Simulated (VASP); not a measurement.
# HfH2 in VASP: notebook

The runs below take HfH2 through single point, molecular dynamics, with r2SCAN.

Everything below comes from runs of VASP 6.6.1. Logs are shortened: lines on timing, memory, paths and dates and some standing lists are left out, and cuts for length are marked.

## Step 1: The cell of the first run

The typed cell holds 6 atoms: a = 6.574 Å, b = 3.287 Å, c = 3.287 Å, α = 116.11°, β = 116.11°, γ = 96.88°.

## Step 2: Single point, r2SCAN

Contents of POSCAR:

```
HfH2
1.0
   -3.4780000000      3.4780000000      4.3610000000
    1.7390000000     -1.7390000000      2.1805000000
    1.7390000000      1.7390000000     -2.1805000000
Hf H
2 4
Direct
   -0.0003009246     -0.0001912684     -0.0007619321
    0.5005201614      0.0001858086      0.0007895342
    0.3728972152      0.2298441717      0.4976069580
    0.1096423348      0.7613634506      0.4795520414
    0.8669694881      0.2428596203      0.4876428982
    0.6213422524      0.7487201575      0.5005727430
```

Contents of INCAR.step1:

```
PREC = Accurate ; ENCUT = 440
ISMEAR = 1 ; SIGMA = 0.1
LREAL = False ; LASPH = True
NELM = 120 ; NBANDS = 21
GGA = PE ; ALGO = Normal
EDIFF = 1E-5 ; LWAVE = True
LCHARG = False ; GGA_COMPAT = False
```

Contents of INCAR.step2:

```
PREC = Accurate ; ENCUT = 440
EDIFF = 1E-6 ; ISMEAR = 1
SIGMA = 0.1 ; LREAL = False
LASPH = True ; NELM = 120
ALGO = Normal ; ISIF = 2
LWAVE = False ; LCHARG = True
METAGGA = R2SCAN ; LMIXTAU = True
LELF = True ; LVHAR = True
NBANDS = 21 ; ISTART = 1
GGA_COMPAT = False
```

Contents of KPOINTS:

```
Automatic mesh
0
Gamma
  3 3 3
```

Potentials or basis: VASP PAW PBE potentials, release 64 (Hf_pv, H).

Run with:

```sh
cat potpaw_PBE.64/Hf_pv/POTCAR potpaw_PBE.64/H/POTCAR > POTCAR
cp INCAR.step1 INCAR
mpirun -np 1 vasp_std > vasp.out
cp INCAR.step2 INCAR
mpirun -np 1 vasp_std > vasp.out
```

OUTCAR:

```text
PREC = Accurate
   ENCUT = 440
   EDIFF = 1E-6
   ISMEAR = 1
   LREAL = False
   LASPH = True
   NELM = 120
   ISIF = 2
   METAGGA = R2SCAN
   ISTART = 1

 ion  position               nearest neighbor table
   1  1.000  1.000  0.999-   4 1.96   4 2.02   3 2.05   5 2.06   6 2.07   5 2.07   5 2.07   4 2.09
                             2 3.28   2 3.28   2 3.29   2 3.29   2 3.47   2 3.48
   2  0.501  0.000  0.001-   5 2.01   3 2.01   6 2.03   6 2.05   3 2.05   6 2.05   3 2.11   4 2.15
                             1 3.28   1 3.28   1 3.29   1 3.29   1 3.47   1 3.48
   3  0.373  0.230  0.498-   2 2.01   1 2.05   2 2.05   2 2.11
   4  0.110  0.761  0.480-   1 1.96   1 2.02   1 2.09   2 2.15
   5  0.867  0.243  0.488-   2 2.01   1 2.06   1 2.07   1 2.07
   6  0.621  0.749  0.501-   2 2.03   2 2.05   2 2.05   1 2.07

  LATTYP: Found a base centered monoclinic cell.
 ALAT       =     5.5780646285
 B/A-ratio  =     0.6235137510
 C/A-ratio  =     1.0000000000
 COS(beta)  =    -0.2224612046

  Lattice vectors:

 A1 = (   1.7390000000,   1.7390000000,  -2.1805000000)
 A2 = (  -1.7390000000,   1.7390000000,  -2.1805000000)
 A3 = (   0.0000000000,   3.4780000000,   4.3610000000)

Analysis of symmetry for initial positions (statically):
=====================================================================
 Subroutine PRICEL returns:
 Original cell was already a primitive cell.

 Routine SETGRP: Setting up the symmetry group for a
 base centered monoclinic supercell.

 Subroutine GETGRP returns: Found  1 space group operations
 (whereof  1 operations were pure point group operations)
 out of a pool of  4 trial point group operations.

The static configuration has the point symmetry C_1 .

Analysis of symmetry for dynamics (positions and initial velocities):
=====================================================================
 Subroutine PRICEL returns:
 Original cell was already a primitive cell.

 Routine SETGRP: Setting up the symmetry group for a
 base centered monoclinic supercell.

 Subroutine GETGRP returns: Found  1 space group operations
 (whereof  1 operations were pure point group operations)
 out of a pool of  4 trial point group operations.

The dynamic configuration has the point symmetry C_1 .

 Subroutine INISYM returns: Found  1 space group operations
 (whereof  1 operations are pure point group operations),
 and found     1 'primitive' translations

----------------------------------------------------------------------------------------

                                     Primitive cell

  volume of cell :      52.7528

  direct lattice vectors                    reciprocal lattice vectors
    -3.478000000  3.478000000  4.361000000     0.000000000  0.143760782  0.114652603
     1.739000000 -1.739000000  2.180500000     0.287521564  0.000000000  0.229305205
     1.739000000  1.739000000 -2.180500000     0.287521564  0.287521564  0.000000000

  length of vectors
     6.573529417  3.286764709  3.286764709     0.183881434  0.367762868  0.406616895

  position of ions in fractional coordinates (direct lattice)
     0.999699075  0.999808732  0.999238068
     0.500520161  0.000185809  0.000789534
     0.372897215  0.229844172  0.497606958
     0.109642335  0.761363451  0.479552041
     0.866969488  0.242859620  0.487642898
     0.621342252  0.748720158  0.500572743

  ion indices of the primitive-cell ions
   primitive index   ion index
                 1           1
                 2           2
                 3           3
                 4           4
                 5           5
                 6           6

----------------------------------------------------------------------------------------

 KPOINTS: Automatic mesh

Automatic generation of k-mesh.
 Grid dimensions read from file:
 generate k-points for:    3    3    3

 Generating k-lattice:

  Cartesian coordinates                     Fractional coordinates (reciprocal lattice)
     0.000000000  0.047920261  0.038217534     0.333333333  0.000000000  0.000000000
     0.095840521  0.000000000  0.076435068     0.000000000  0.333333333  0.000000000
     0.095840521  0.095840521  0.000000000     0.000000000  0.000000000  0.333333333

  Length of vectors
     0.061293811  0.122587623  0.135538965

  Shift w.r.t. Gamma in fractional coordinates (k-lattice)
     0.000000000  0.000000000  0.000000000

 Subroutine IBZKPT returns following result:
 ===========================================

 Found     14 irreducible k-points:

 Following reciprocal coordinates:
            Coordinates               Weight
  0.000000  0.000000  0.000000      1.000000
  0.333333 -0.000000  0.000000      2.000000
 -0.000000  0.333333  0.000000      2.000000
  0.333333  0.000000  0.333333      2.000000
  0.333333  0.333333  0.000000      2.000000
 -0.000000  0.000000  0.333333      2.000000
 -0.333333  0.333333  0.000000      2.000000
 -0.333333  0.000000  0.333333      2.000000
 -0.000000  0.333333  0.333333      2.000000
 -0.333333  0.333333  0.333333      2.000000
  0.333333  0.333333  0.333333      2.000000
  0.000000 -0.333333  0.333333      2.000000
  0.333333 -0.333333  0.333333      2.000000
 -0.333333 -0.333333  0.333333      2.000000
   k-points           NKPTS =     14   k-points in BZ     NKDIM =     14   number of bands    NBANDS=     21
   number of dos      NEDOS =    301   number of ions     NIONS =      6
   total plane-waves  NPLWV =  27648
   dimension x,y,z NGX =    48 NGY =   24 NGZ =   24
   dimension x,y,z NGXF=    96 NGYF=   48 NGZF=   48
   ions per type =               2   4
   NGX,Y,Z   is equivalent  to a cutoff of  12.14, 12.14, 12.14 a.u.
   NGXF,Y,Z  is equivalent  to a cutoff of  24.28, 24.28, 24.28 a.u.
 SYSTEM =  unknown system
   PREC   = accura    normal or accurate (medium, high low for compatibility)
   ISTART =      1    job   : 0-new  1-cont  2-samecut
   ICHARG =      0    charge: 1-file 2-atom 10-const
   ISPIN  =      1    spin polarized calculation?
   LNONCOLLINEAR =      F non collinear calculations
   LSORBIT =      F    spin-orbit coupling
   LASPH  =      T    aspherical Exc in radial PAW
   ENCUT  =  440.0 eV  32.34 Ry    5.69 a.u.  11.24  5.62  5.62*2*pi/ulx,y,z
   NELM   =    120;   NELMIN=  2; NELMDL=  0     # of ELM steps
   EDIFF  = 0.1E-05   stopping-criterion for ELM
   LREAL  =      F    real-space projection
   EDIFFG = 0.1E-04   stopping-criterion for IOM
   NSW    =      0    number of steps for IOM
   IBRION =     -1    ionic relax: 0-MD 1-quasi-New 2-CG
   NFREE  =      0    steps in history (QN), initial steepest desc. (CG)
   ISIF   =      2    stress and relaxation
   ISYM   =      2    0-nonsym 1-usesym 2-fastsym
   POTIM  = 0.5000    time-step for ionic-motion
   TEBEG  =    0.0;   TEEND  =   0.0 temperature during run
   PSTRESS=    0.0 pullay stress
   NELECT =      24.0000    total number of electrons
   NUPDOWN=      -1.0000    fix difference up-down
   EMIN   =  10.00;   EMAX   =-10.00  energy-range for DOS
   EFERMI =   0.00;   METHOD = LEGACY
   ISMEAR =     1;   SIGMA  =   0.10  broadening in eV -4-tet -1-fermi 0-gaus
   EFERMI_NEDOS =   21; number of points for ismear=-14 and -15
   IALGO  =     38    algorithm
   IMIX   =      4    mixing-type and parameters
     AMIX     =   0.40;   BMIX     =  1.00
     AMIX_MAG =   1.60;   BMIX_MAG =  1.00
  volume/ion in A,a.u.               =       8.79        59.33
  Fermi-wavevector in a.u.,A,eV,Ry     =   1.259109  2.379372 21.570088  1.585357
  Thomas-Fermi vector in A             =   2.392686
   LORBIT       =      0    0 simple, 1 ext, 2 COOP (PROOUT), +10 PAW based schemes
   METAGGA = R2SCAN    functional components
   LHFCALC =     F    Hartree Fock is set to
   AEXX    =    0.0000 exact exchange contribution
   IVDW    =     0    specifies the selected vdW correction
   LEPSILON=     F    determine dielectric tensor
   LRPA    =     F    only Hartree local field effects (RPA)
 non-spin polarized calculation
 Methfessel and Paxton  Order N= 1 SIGMA  =   0.10
  energy-cutoff  :      440.00
  volume of cell :       52.75
 maximum number of plane-waves:      1115
 NGX is ok and might be reduce to    48
   NGX = 23   NGY = 11   NGZ = 11

 number of electron      23.9999996 magnetization

 Free energy of the ion-electron system (eV)
  ---------------------------------------------------
  ext. energy  EPLUGINS =         0.00000000
  ---------------------------------------------------
  free energy    TOTEN  =      -107.37387395 eV

  energy without entropy =     -107.37291155  energy(sigma->0) =     -107.37355315

 E-fermi :   5.5609     XC(G=0): -12.1873

 val. band max:        5.5589645111   @ k =   0.3333  -0.3333   0.3333
 cond. band min:       5.6381725300   @ k =  -0.3333  -0.3333   0.3333
 fundamental gap:      0.0792080190
 Fermi energy:         5.5609205318

 k-point     1 :       0.0000    0.0000    0.0000
  band No.  band energies     occupation
      1     -27.4225      2.00000
      2     -26.9517      2.00000
      3     -26.8627      2.00000
      4     -26.8466      2.00000
      5     -26.8366      2.00000
      6     -26.8007      2.00000
[... 13 lines left out ...]
     20      10.3923      0.00000
     21      12.1736      0.00000

 k-point     2 :       0.3333   -0.0000    0.0000
  band No.  band energies     occupation
      1     -27.2856      2.00000
      2     -27.0008      2.00000
      3     -26.9233      2.00000
      4     -26.8656      2.00000
      5     -26.8386      2.00000
      6     -26.8203      2.00000
[... 13 lines left out ...]
     20      10.4422      0.00000
     21      14.0077      0.00000

 k-point     3 :      -0.0000    0.3333    0.0000
  band No.  band energies     occupation
      1     -27.3528      2.00000
      2     -27.2590      2.00000
      3     -27.0463      2.00000
      4     -26.9488      2.00000
      5     -26.9465      2.00000
      6     -26.8389      2.00000
[... 13 lines left out ...]
     20      11.7304      0.00000
     21      14.0152      0.00000
[... 217 lines left out ...]
 k-point    13 :       0.3333   -0.3333    0.3333
  band No.  band energies     occupation
      1     -27.2937      2.00000
      2     -27.2314      2.00000
      3     -27.0600      2.00000
      4     -27.0353      2.00000
      5     -26.9834      2.00000
      6     -26.9538      2.00000
[... 13 lines left out ...]
     20      14.1217      0.00000
     21      14.9352      0.00000

 k-point    14 :      -0.3333   -0.3333    0.3333
  band No.  band energies     occupation
      1     -27.2327      2.00000
      2     -27.2041      2.00000
      3     -27.1930      2.00000
      4     -27.0238      2.00000
      5     -26.9654      2.00000
      6     -26.9393      2.00000
[... 13 lines left out ...]
     20      13.0064      0.00000
     21      13.7912      0.00000

------------------------ aborting loop because EDIFF is reached ----------------------------------------

  FORCE on cell =-STRESS in cart. coord.  units (eV):
  Direction    XX          YY          ZZ          XY          YZ          ZX
  --------------------------------------------------------------------------------------
  -------------------------------------------------------------------------------------
  Total       -0.3585635     -0.9024424     -2.4110550      0.0821877      0.9216453     -0.3002229
  in kB      -10.8900886    -27.4084731    -73.2272036      2.4961590     27.9916929     -9.1182012
  external PRESSURE =     -37.1752551 kB  Pullay stress =       0.0000000 kB

 VOLUME and BASIS-vectors are now :
 -----------------------------------------------------------------------------
  energy-cutoff  :      440.00
  volume of cell :       52.75
      direct lattice vectors                 reciprocal lattice vectors
    -3.478000000  3.478000000  4.361000000     0.000000000  0.143760782  0.114652603
     1.739000000 -1.739000000  2.180500000     0.287521564  0.000000000  0.229305205
     1.739000000  1.739000000 -2.180500000     0.287521564  0.287521564  0.000000000

 POSITION                                       TOTAL-FORCE (eV/Angst)
 -----------------------------------------------------------------------------------
     -0.00061      3.47596      4.36093         0.102213     -0.400346      0.025164
     -1.73911      1.74186      2.18145        -0.028147     -0.162920     -0.301179
     -0.03190      1.76258      1.04235         0.128661     -0.225083      0.229320
      1.77662     -0.10873      1.09264        -0.171711      0.603658     -0.138311
     -1.74498      3.44100      3.24710         0.039087      0.071283      0.131332
      0.01149      1.72950      3.25076        -0.070103      0.113408      0.053676
 -----------------------------------------------------------------------------------
    total drift:                                0.000096      0.000041      0.000737

  FREE ENERGIE OF THE ION-ELECTRON SYSTEM (eV)
  ---------------------------------------------------
  free  energy   TOTEN  =      -107.3738739511 eV

  energy  without entropy=     -107.3729115501  energy(sigma->0) =     -107.37355315
```

Wall time 34 s (1 thread of Intel Xeon Platinum 8488C (Sapphire Rapids), shared host); peak memory 0.17 GiB.

Results:

* Free energy: -107.3739 eV
* Pressure: -3.7 GPa
* Largest force: 0.643 eV/Å
* Band gap on the k mesh: zero (bands 12 and 13 overlap by 0.62 eV)

Forces in eV/Å, atoms in the order of the input:
```
Hf   0.102 -0.400  0.025
Hf  -0.028 -0.163 -0.301
H    0.129 -0.225  0.229
H   -0.172  0.604 -0.138
H    0.039  0.071  0.131
H   -0.070  0.113  0.054
```

Caveat: the k points lie up to 0.71 Å⁻¹ apart, too coarse for converged energies and pressures of a metal; the PAW data sets were made with another functional, which shifts forces and pressure a little; spin-orbit coupling is left out, which moves the levels of the heavy elements.

## Step 3: Single point, r2SCAN

Contents of POSCAR:

```
HfH2
1.0
   -3.4780000000      3.4780000000      4.3610000000
    1.7390000000     -1.7390000000      2.1805000000
    1.7390000000      1.7390000000     -2.1805000000
Hf H
2 4
Direct
   -0.0004756591     -0.0002253263     -0.0013775158
    0.5009831190      0.0003388660      0.0014117309
    0.3729592722      0.2180720808      0.4961937895
    0.0992202937      0.7713324794      0.4691736630
    0.8616705534      0.2391375415      0.4788803910
    0.6202421135      0.7523191896      0.5073110983
```

Contents of INCAR.step1:

```
  ALGO = Normal
  EDIFF = 1E-5
  ENCUT = 440
  GGA = PE
  GGA_COMPAT = F
  ISMEAR = 1
  LASPH = T
  LCHARG = F
  LREAL = F
  LWAVE = T
  NBANDS = 21
  NELM = 120
  PREC = Accurate
  SIGMA = 0.1
```

Contents of INCAR.step2:

```
  ALGO = Normal
  EDIFF = 1E-6
  ENCUT = 440
  GGA_COMPAT = F
  ISIF = 2
  ISMEAR = 1
  ISTART = 1
  LASPH = T
  LCHARG = F
  LMIXTAU = T
  LREAL = F
  LWAVE = F
  METAGGA = R2SCAN
  NBANDS = 21
  NELM = 120
  PREC = Accurate
  SIGMA = 0.1
```

Contents of KPOINTS:

```
k-points
0
Gamma
  3 3 3
```

Potentials or basis: VASP PAW PBE potentials, release 64 (Hf_pv, H).

Run with:

```sh
cat potpaw_PBE.64/Hf_pv/POTCAR potpaw_PBE.64/H/POTCAR > POTCAR
cp INCAR.step1 INCAR
mpirun -np 1 vasp_std > vasp.out
cp INCAR.step2 INCAR
mpirun -np 1 vasp_std > vasp.out
```

Run time: 32 s. Hardware: 1 thread of Intel Xeon Platinum 8488C (Sapphire Rapids), shared host; peak memory 0.17 GiB.

It converged, with:

```yaml
Free_energy: -107.2845 eV
Pressure: -3.2 GPa
Largest_force: 1.048 eV/Å
Band_gap_on_the_k_mesh: zero (bands 12 and 13 overlap by 0.55 eV)
```

Forces on the atoms (eV/Å):
```
Hf   0.199 -0.684  0.119
Hf   0.033 -0.219 -0.476
H    0.205 -0.353  0.327
H   -0.308  0.960 -0.289
H    0.070  0.196  0.227
H   -0.198  0.100  0.092
```

Stress tensor (GPa, compression positive):
```
-1.26  0.49 -1.73
 0.49 -1.56  1.91
-1.73  1.91 -6.66
```

Levels at points of the mesh, in eV from the Fermi level:
| k point | band 9 | band 10 | band 11 | band 12 | band 13 | band 14 | band 15 | band 16 |
| --- | --- | --- | --- | --- | --- | --- | --- | --- |
| (0.00, 0.00, 0.00) | -5.90 | -2.11 | -0.99 | -0.59 | -0.48 | 0.45 | 0.68 | 1.81 |

Caveat: the k points lie up to 0.71 Å⁻¹ apart, too coarse for converged energies and pressures of a metal; the PAW data sets were made with another functional, which shifts forces and pressure a little; spin-orbit coupling is left out, which moves the levels of the heavy elements.

## Step 4: Single point, r2SCAN

Contents of POSCAR:

```
HfH2
1.0
   -3.4780000000      3.4780000000      4.3610000000
    1.7390000000     -1.7390000000      2.1805000000
    1.7390000000      1.7390000000     -2.1805000000
Hf H
2 4
Direct
   -0.0005594054     -0.0004339344     -0.0021127085
    0.5015470212      0.0007999079      0.0023901668
    0.3714973477      0.2112330508      0.4900704428
    0.0976152088      0.7753278874      0.4739272570
    0.8603737327      0.2390076725      0.4745856814
    0.6214703631      0.7560195072      0.5158205865
```

Contents of INCAR.step1:

```
SYSTEM = HfH2
PREC = Accurate
ENCUT = 440
ISMEAR = 1
SIGMA = 0.1
LREAL = .FALSE.
LASPH = .TRUE.
NELM = 120
NBANDS = 21
GGA = PE
ALGO = Normal
EDIFF = 1E-5
LWAVE = .TRUE.
LCHARG = .FALSE.
GGA_COMPAT = .FALSE.
```

Contents of INCAR.step2:

```
SYSTEM = HfH2
PREC = Accurate
ENCUT = 440
EDIFF = 1E-6
ISMEAR = 1
SIGMA = 0.1
LREAL = .FALSE.
LASPH = .TRUE.
NELM = 120
ALGO = Normal
ISIF = 2
LWAVE = .FALSE.
LCHARG = .FALSE.
METAGGA = R2SCAN
LMIXTAU = .TRUE.
NBANDS = 21
ISTART = 1
GGA_COMPAT = .FALSE.
```

Contents of KPOINTS:

```
Automatic mesh
0
G
  3 3 3
  0 0 0
```

Run with:

```sh
cat potpaw_PBE.64/Hf_pv/POTCAR potpaw_PBE.64/H/POTCAR > POTCAR
cp INCAR.step1 INCAR
mpirun -np 1 vasp_std > vasp.out
cp INCAR.step2 INCAR
mpirun -np 1 vasp_std > vasp.out
```

Run time: 33 s. Hardware: 1 thread of Intel Xeon Platinum 8488C (Sapphire Rapids), shared host; peak memory 0.17 GiB.

Results (log left out):

| Quantity | Value |
| --- | --- |
| Free energy | -107.2628 eV |
| Pressure | -3.0 GPa |
| Largest force | 1.040 eV/Å |
| Band gap on the k mesh | zero (bands 12 and 13 overlap by 0.50 eV) |

Forces in eV/Å, atoms in the order of the input:
```
Hf   0.287 -0.648  0.068
Hf   0.071 -0.266 -0.553
H    0.263 -0.324  0.341
H   -0.414  0.932 -0.204
H    0.090  0.265  0.217
H   -0.297  0.042  0.131
```

Stress tensor (GPa, compression positive):
```
-1.10  0.68 -2.30
 0.68 -1.51  2.30
-2.30  2.30 -6.35
```

Levels at points of the mesh, in eV from the Fermi level:
```csv
k point,band 8,band 9,band 10,band 11,band 12,band 13,band 14,band 15,band 16,band 17
"(0.00, 0.00, 0.00)",-9.05,-5.89,-2.14,-0.96,-0.58,-0.45,0.47,0.71,1.82,3.31
```

Caveat: the k points lie up to 0.71 Å⁻¹ apart; the PAW data sets were made with another functional, which shifts forces and pressure a little; spin-orbit coupling is left out, which moves the levels of the heavy elements.

[end of part 1 of 2]
